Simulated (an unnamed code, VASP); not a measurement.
# HfO2 in two plane-wave programs

Wanted: the spread between two codes on one cell, functional and k mesh. The cell comes out of the VASP series on this material, whose earlier steps may have relaxed, scaled or displaced it; both programs get it as it stands.

Calculated with the unnamed code; plane waves, with VASP 6.6.1 beside it; relaxation of cell and atoms at LDA and zone-centre phonons at LDA.

**1. The structure**

It takes space group P4_2/nmc (No. 137, tetragonal). The conventional cell has a = 3.524 Å, b = 3.524 Å, c = 5.072 Å, α = 90.00°, β = 90.00°, γ = 90.00°. Nearest to Hf lie 8 O at 2.05 to 2.31 Å. Nearest to O lie 4 Hf at 2.05 to 2.31 Å. Farther neighbours and most contacts between anions are not listed.

**2. The unnamed code: relaxation of cell and atoms, LDA**

The unnamed code runs on its default PAW (the set named soft_2) files.

The relaxed volume is the usual yardstick between codes: its relative difference is about their pressure difference at one cell divided by the bulk modulus.

Contents of input.yaml:

```yaml
crystal:
  lattice:
    - [3.5243652198, 0.0, 0.0]
    - [0.0, 3.5243652198, 0.0]
    - [0.0, 0.0, 5.0724208837]
  atoms:
    - { symbol: Hf, position: [0.5, 0.5, 0.5] }
    - { symbol: Hf, position: [0.0, 0.0, 0.0] }
    - { symbol: O, position: [0.0, 0.5, 0.7058830643] }
    - { symbol: O, position: [0.5, 0.0, 0.7941169357] }
    - { symbol: O, position: [0.5, 0.0, 0.2941169357] }
    - { symbol: O, position: [0.0, 0.5, 0.2058830643] }
hamiltonian:
  xc: lda
  pseudopotentials: { kind: paw }
kpoints:
  mp_grid: { grid: [6, 6, 4] }
scf:
  occupations: { method: gaussian, width: 0.03 }
relax:
  f_tol: 0.01
  max_steps: 60
  cell: { stress_tol: 0.05 }
output:
  forces: true
  stress: true
```

On the command line:

```sh
$ dft run input.yaml --threads 4 --pin off --max-ram 9216MiB --backend cpu --events-out ev --progress --plain --runs-dir out
```

Numbers of over 12 decimals in the logs are rounded to 6 here.

Log:

```text
Engine: dft, aarch64-unknown-linux-gnu
Pseudopotentials: kind: paw
Pseudopotential: Hf, paw, valence charge 26, recommended cutoff 420 eV (normal), Hf.paw
Pseudopotential: O, paw, valence charge 6, recommended cutoff 420 eV (normal), O.paw
Functional definition: SPW92
  exchange = slater_x
  correlation = pw_c
Crystal: 6 atoms, lattice volume = 63.005 Å³
Basis set: ecut = 420 eV, 1245 PW (Γ)
Bands: 46, of which v1, the nominal top of the filled ones, is band 38 counted from 1 (37 counted from 0)
Symmetry: 16 space group operations
Space group: P42/nmc (ITA 137), of the structure as read, at distance tolerance 4.0e-5 Å
k-points: 30 of 144
Non-local potential: Hf, projectors of the file, l = 0: 3, l = 1: 2, l = 2: 2, l = 3: 3
Non-local potential: O, projectors of the file, l = 0: 2, l = 1: 2, l = 2: 1
PAW form: soft (Blöchl's): semilocal exchange-correlation on the pseudo side does not see the compensation charge
PAW frozen core: Hf, regenerated for the run's functional, and the local potential with it (the file was generated under x = pbe(κ = 0.804, μ = 0.219515), c = pbe(β = 0.066725))
PAW frozen core: O, regenerated for the run's functional, and the local potential with it (the file was generated under x = pbe(κ = 0.804, μ = 0.219515), c = pbe(β = 0.066725))
PAW one-centre angular grid: Hf, 590 points (default); XC on 64 Gauss nodes
PAW one-centre angular grid: O, 110 points (default); XC on 64 Gauss nodes
Initial density: superposition of atomic densities (neutral atoms: chi_scale 0, normalization atom), corrected by the library's trained network
Initial wavefunctions: pseudopotential atomic-orbital guess
Functional: x = slater, c = lda
SCF iter   1: F=—  HF=-33186.152889 eV  |F-HF|=—  |Δ(HF+E_count)|=         —  Δρ=2.05e-2  dr2=2.26e-1  ethr=1.77e-3  ⟨swp⟩=6.1  Hψ=4455  notcnv=0  defer=1
preconditioner: auto → Resta (q_TF=auto, 2.815 Å⁻¹)  ε∞=5.7  [insulator: Δε(μ)=4.235 eV  Ē_g=18.305 eV  σ=0.030 eV  W_gap=1.00  n_scr=28 (ndim 8)  ℏωp=39.7 eV  f_vac=0.052  D(μ)=0.00/eV (n_scr^D=0)  ε∞_Penn≈5.7]
SCF iter   2: F=—  HF=-33186.095624 eV  |F-HF|=—  |Δ(HF+E_count)|=   5.73e-2  Δρ=5.08e-3  dr2=4.97e-3  ethr=2.98e-4  ⟨swp⟩=2.0  Hψ=2277  notcnv=0  defer=118
SCF iter   3: F=—  HF=-33186.094334 eV  |F-HF|=—  |Δ(HF+E_count)|=   1.29e-3  Δρ=2.60e-3  dr2=1.80e-3  ethr=6.54e-6  ⟨swp⟩=2.1  Hψ=2106  notcnv=0  defer=118
SCF iter   4: F=—  HF=-33186.094022 eV  |F-HF|=—  |Δ(HF+E_count)|=   3.13e-4  Δρ=6.89e-4  dr2=1.64e-4  ethr=2.37e-6  ⟨swp⟩=2.1  Hψ=2045  notcnv=0  defer=118
SCF iter   5: F=—  HF=-33186.093849 eV  |F-HF|=—  |Δ(HF+E_count)|=   1.73e-4  Δρ=1.61e-4  dr2=6.26e-6  ethr=2.16e-7  ⟨swp⟩=2.8  Hψ=2523  notcnv=0  defer=118
SCF iter   6: F=—  HF=-33186.093851 eV  |F-HF|=—  |Δ(HF+E_count)|=   2.51e-6  Δρ=2.06e-5  dr2=2.16e-7  ethr=8.24e-9  ⟨swp⟩=2.0  Hψ=2118  notcnv=0  defer=118
SCF iter   7: F=-33186.093851 eV  HF=-33186.093851 eV  |F-HF|=9.11e-9  |Δ(HF+E_count)|=   1.33e-7  Δρ=5.92e-6  dr2=2.04e-8  ethr=1.32e-10  ⟨swp⟩=5.2  Hψ=5618  notcnv=0
SCF 1 converged in 7 iterations: F = -33186.093851 eV  dr2 = 2.04e-8
  greatest PAW one-centre occupation: 0.999 electrons in one spin orbital (limit 2), on the Hf atom at site 1 (counted from 0), in its partial waves of l = 3
relax step   1: F+E_penalty+E_count = -33186.09385134 eV  Δ(F+E_penalty+E_count) = +0.000e0 eV  max|allowed force component| = 1.456e-2 eV/Å  Δτ_max = 0.0000 Å  P = +3.092 GPa  Ω = 63.005 Å³  (7 SCF iters, dr2 threshold 1.00e-7 eV, accepted)
[... from here on, the SCF cycles and remarks between the steps are left out ...]
relax step   2: F+E_penalty+E_count = -33186.09465719 eV  Δ(F+E_penalty+E_count) = -8.058e-4 eV  max|allowed force component| = 3.670e-2 eV/Å  Δτ_max = 0.0034 Å  P = -0.564 GPa  Ω = 63.838 Å³  energy of the carried Pulay correction = -5.797e-3 eV  (6 SCF iters, dr2 threshold 6.00e-7 eV, accepted)
relax step   3: F+E_penalty+E_count = -33186.09562537 eV  Δ(F+E_penalty+E_count) = -9.682e-4 eV  max|allowed force component| = 1.990e-2 eV/Å  Δτ_max = 0.0012 Å  P = -0.090 GPa  Ω = 63.741 Å³  energy of the carried Pulay correction = -5.127e-3 eV  (4 SCF iters, dr2 threshold 6.00e-7 eV, accepted)
relax step   4: F+E_penalty+E_count = -33186.09593245 eV  Δ(F+E_penalty+E_count) = -3.071e-4 eV  max|allowed force component| = 1.472e-2 eV/Å  Δτ_max = 0.0013 Å  P = +0.099 GPa  Ω = 63.717 Å³  energy of the carried Pulay correction = -4.959e-3 eV  (4 SCF iters, dr2 threshold 1.12e-7 eV, accepted)
relax step   5: F+E_penalty+E_count = -33186.09558379 eV  Δ(F+E_penalty+E_count) = +3.487e-4 eV  max|allowed force component| = 2.824e-3 eV/Å  Δτ_max = 0.0053 Å  P = +0.049 GPa  Ω = 63.790 Å³  energy of the carried Pulay correction = -5.465e-3 eV  (6 SCF iters, dr2 threshold 4.16e-8 eV, accepted)
relax step   6: F+E_penalty+E_count = -33186.09557545 eV  Δ(F+E_penalty+E_count) = +8.340e-6 eV  max|allowed force component| = 6.819e-5 eV/Å  Δτ_max = 0.0007 Å  P = +0.000 GPa  Ω = 63.792 Å³  energy of the carried Pulay correction = -5.480e-3 eV  (4 SCF iters, dr2 threshold 1.33e-8 eV, accepted)
relax step   7: F+E_penalty+E_count = -33186.10193381 eV  Δ(F+E_penalty+E_count) = -6.358e-3 eV  max|allowed force component| = 7.427e-4 eV/Å  Δτ_max = 0.0000 Å  P = +0.141 GPa  Ω = 63.792 Å³  stress off target by 1.55e-1 GPa  SCF on the basis re-selected at this cell (its energy is not comparable with the rows above)  (6 SCF iters)
relax step   8: F+E_penalty+E_count = -33186.10169667 eV  Δ(F+E_penalty+E_count) = +2.371e-4 eV  max|allowed force component| = 9.673e-5 eV/Å  Δτ_max = 0.0005 Å  P = +0.005 GPa  Ω = 63.830 Å³  energy of the carried Pulay correction = -2.538e-4 eV  (4 SCF iters, dr2 threshold 6.00e-8 eV, accepted)
relax step   9: F+E_penalty+E_count = -33186.10185614 eV  Δ(F+E_penalty+E_count) = -1.595e-4 eV  max|allowed force component| = 1.199e-4 eV/Å  Δτ_max = 0.0000 Å  P = +0.008 GPa  Ω = 63.830 Å³  stress off target by 8.53e-3 GPa  SCF on the basis re-selected at this cell (its energy is not comparable with the rows above)  (5 SCF iters)
basis re-selected at this cell: Δ(F+E_penalty+E_count) = -1.595e-4 eV, ΔP = +0.003 GPa vs the last step (what re-selecting the basis moved, of the pressure what is left beyond the Pulay correction that the steps carried, after the strain that the cell walked since its last selection, with what the two solves' SCF thresholds leave and, on support functions, any second-order correction that the steps lacked; it is no m [...]
SCF converged after 5 iterations
Free energy (F): -33186.101856 eV
Harris-Foulkes:  -33186.101856 eV  (|F-HF|=1.46e-11)
Internal energy: -33186.101856 eV  (E = F + TS)
E sigma→0 (E₀):  -33186.101856 eV
Fermi energy:    17.643109 eV
--- Per-component energies (eV) ---
  E_band       = 114.052132
  E_kinetic    = 1546.491793
  E_local      = -11443.215398  (includes V_loc(G=0)·N_el)
  E_nonlocal   = -2262.157473
  E_hartree    = 5248.403106
  E_xc         = -886.824219
  E_vxc        = -908.470751  (∫ρ·V_xc dr)
  E_paw        = -13960.402295  (= ΣΔE_a)
  E_vpaw       = 2684.587191  (= ΣTr[D̂ρ^β])
  E_aug_tail   = 0.010195  (compensation charges beyond the density's cutoff)
  E_ewald      = -11433.709735
  E_core_change = 5.302171  (= ΣΔE_core)
  E_smearing   = -0.000000  (= −TS)
  E_closure    = 0.000000  (closes the sum)
  Σ components = -33186.101856   (vs F -33186.101856, Δ=0.00e0)
--- Forces (eV/Å), atoms counted from 1 ---
  atom   1  Hf     0.00000000     0.00000000    -0.00000000
  atom   2  Hf     0.00000000     0.00000000    -0.00000000
  atom   3  O      0.00000000     0.00000000    -0.00011989
  atom   4  O      0.00000000     0.00000000     0.00011989
  atom   5  O      0.00000000     0.00000000     0.00011989
  atom   6  O      0.00000000     0.00000000    -0.00011989
  max |Σ_I F_I| component: 1.39e-17 eV/Å
--- Stress (GPa, compression-positive) ---
        0.008235       0.000000       0.000000
        0.000000       0.008235       0.000000
        0.000000       0.000000       0.008528
  P = ⅓ Tr σ = 0.0083 GPa (0.083 kbar)
--- Relaxed structure (7 steps of the walk, 7 accepted, 2 SCFs on fresh bases) ---
  F+E_penalty+E_count = -33186.10185614 eV   max|allowed force component| = 1.199e-4 eV/Å   (the final SCF, on the basis selected at the relaxed cell)
  cell:  # Å, volume = 63.8296 Å³
    - [3.536999, 0, 0.0]
    - [0, 3.536999, 0.0]
    - [0.0, 0.0, 5.102140]
  atoms:
    - { symbol: Hf, position: [0.5, 0.5, 0.5] }
    - { symbol: Hf, position: [0, 0, 0.0] }
    - { symbol: O, position: [0, 0.5, 0.703708] }
    - { symbol: O, position: [0.5, 0, 0.796292] }
    - { symbol: O, position: [0.5, 0, 0.296292] }
    - { symbol: O, position: [0, 0.5, 0.203708] }
```

Wall time 8.3 s (4 threads of Arm Neoverse V2, shared host); peak memory 0.41 GiB; 30 s of CPU time.

(Part 1 of 2 ends here.)

[Lines on the potential files, build, host, timing and source positions are cut from VASP's logs without a mark.]

[Logs are printed without paths, hosts, clocks, repeated set-up lines and the standing remarks that a program may print on its own settings, such as how far it seeks lower states.]

[Hosts, paths, dates, database ids (printed as entryN), source tags and the programs' standing remarks are cut or masked in the printed files.]
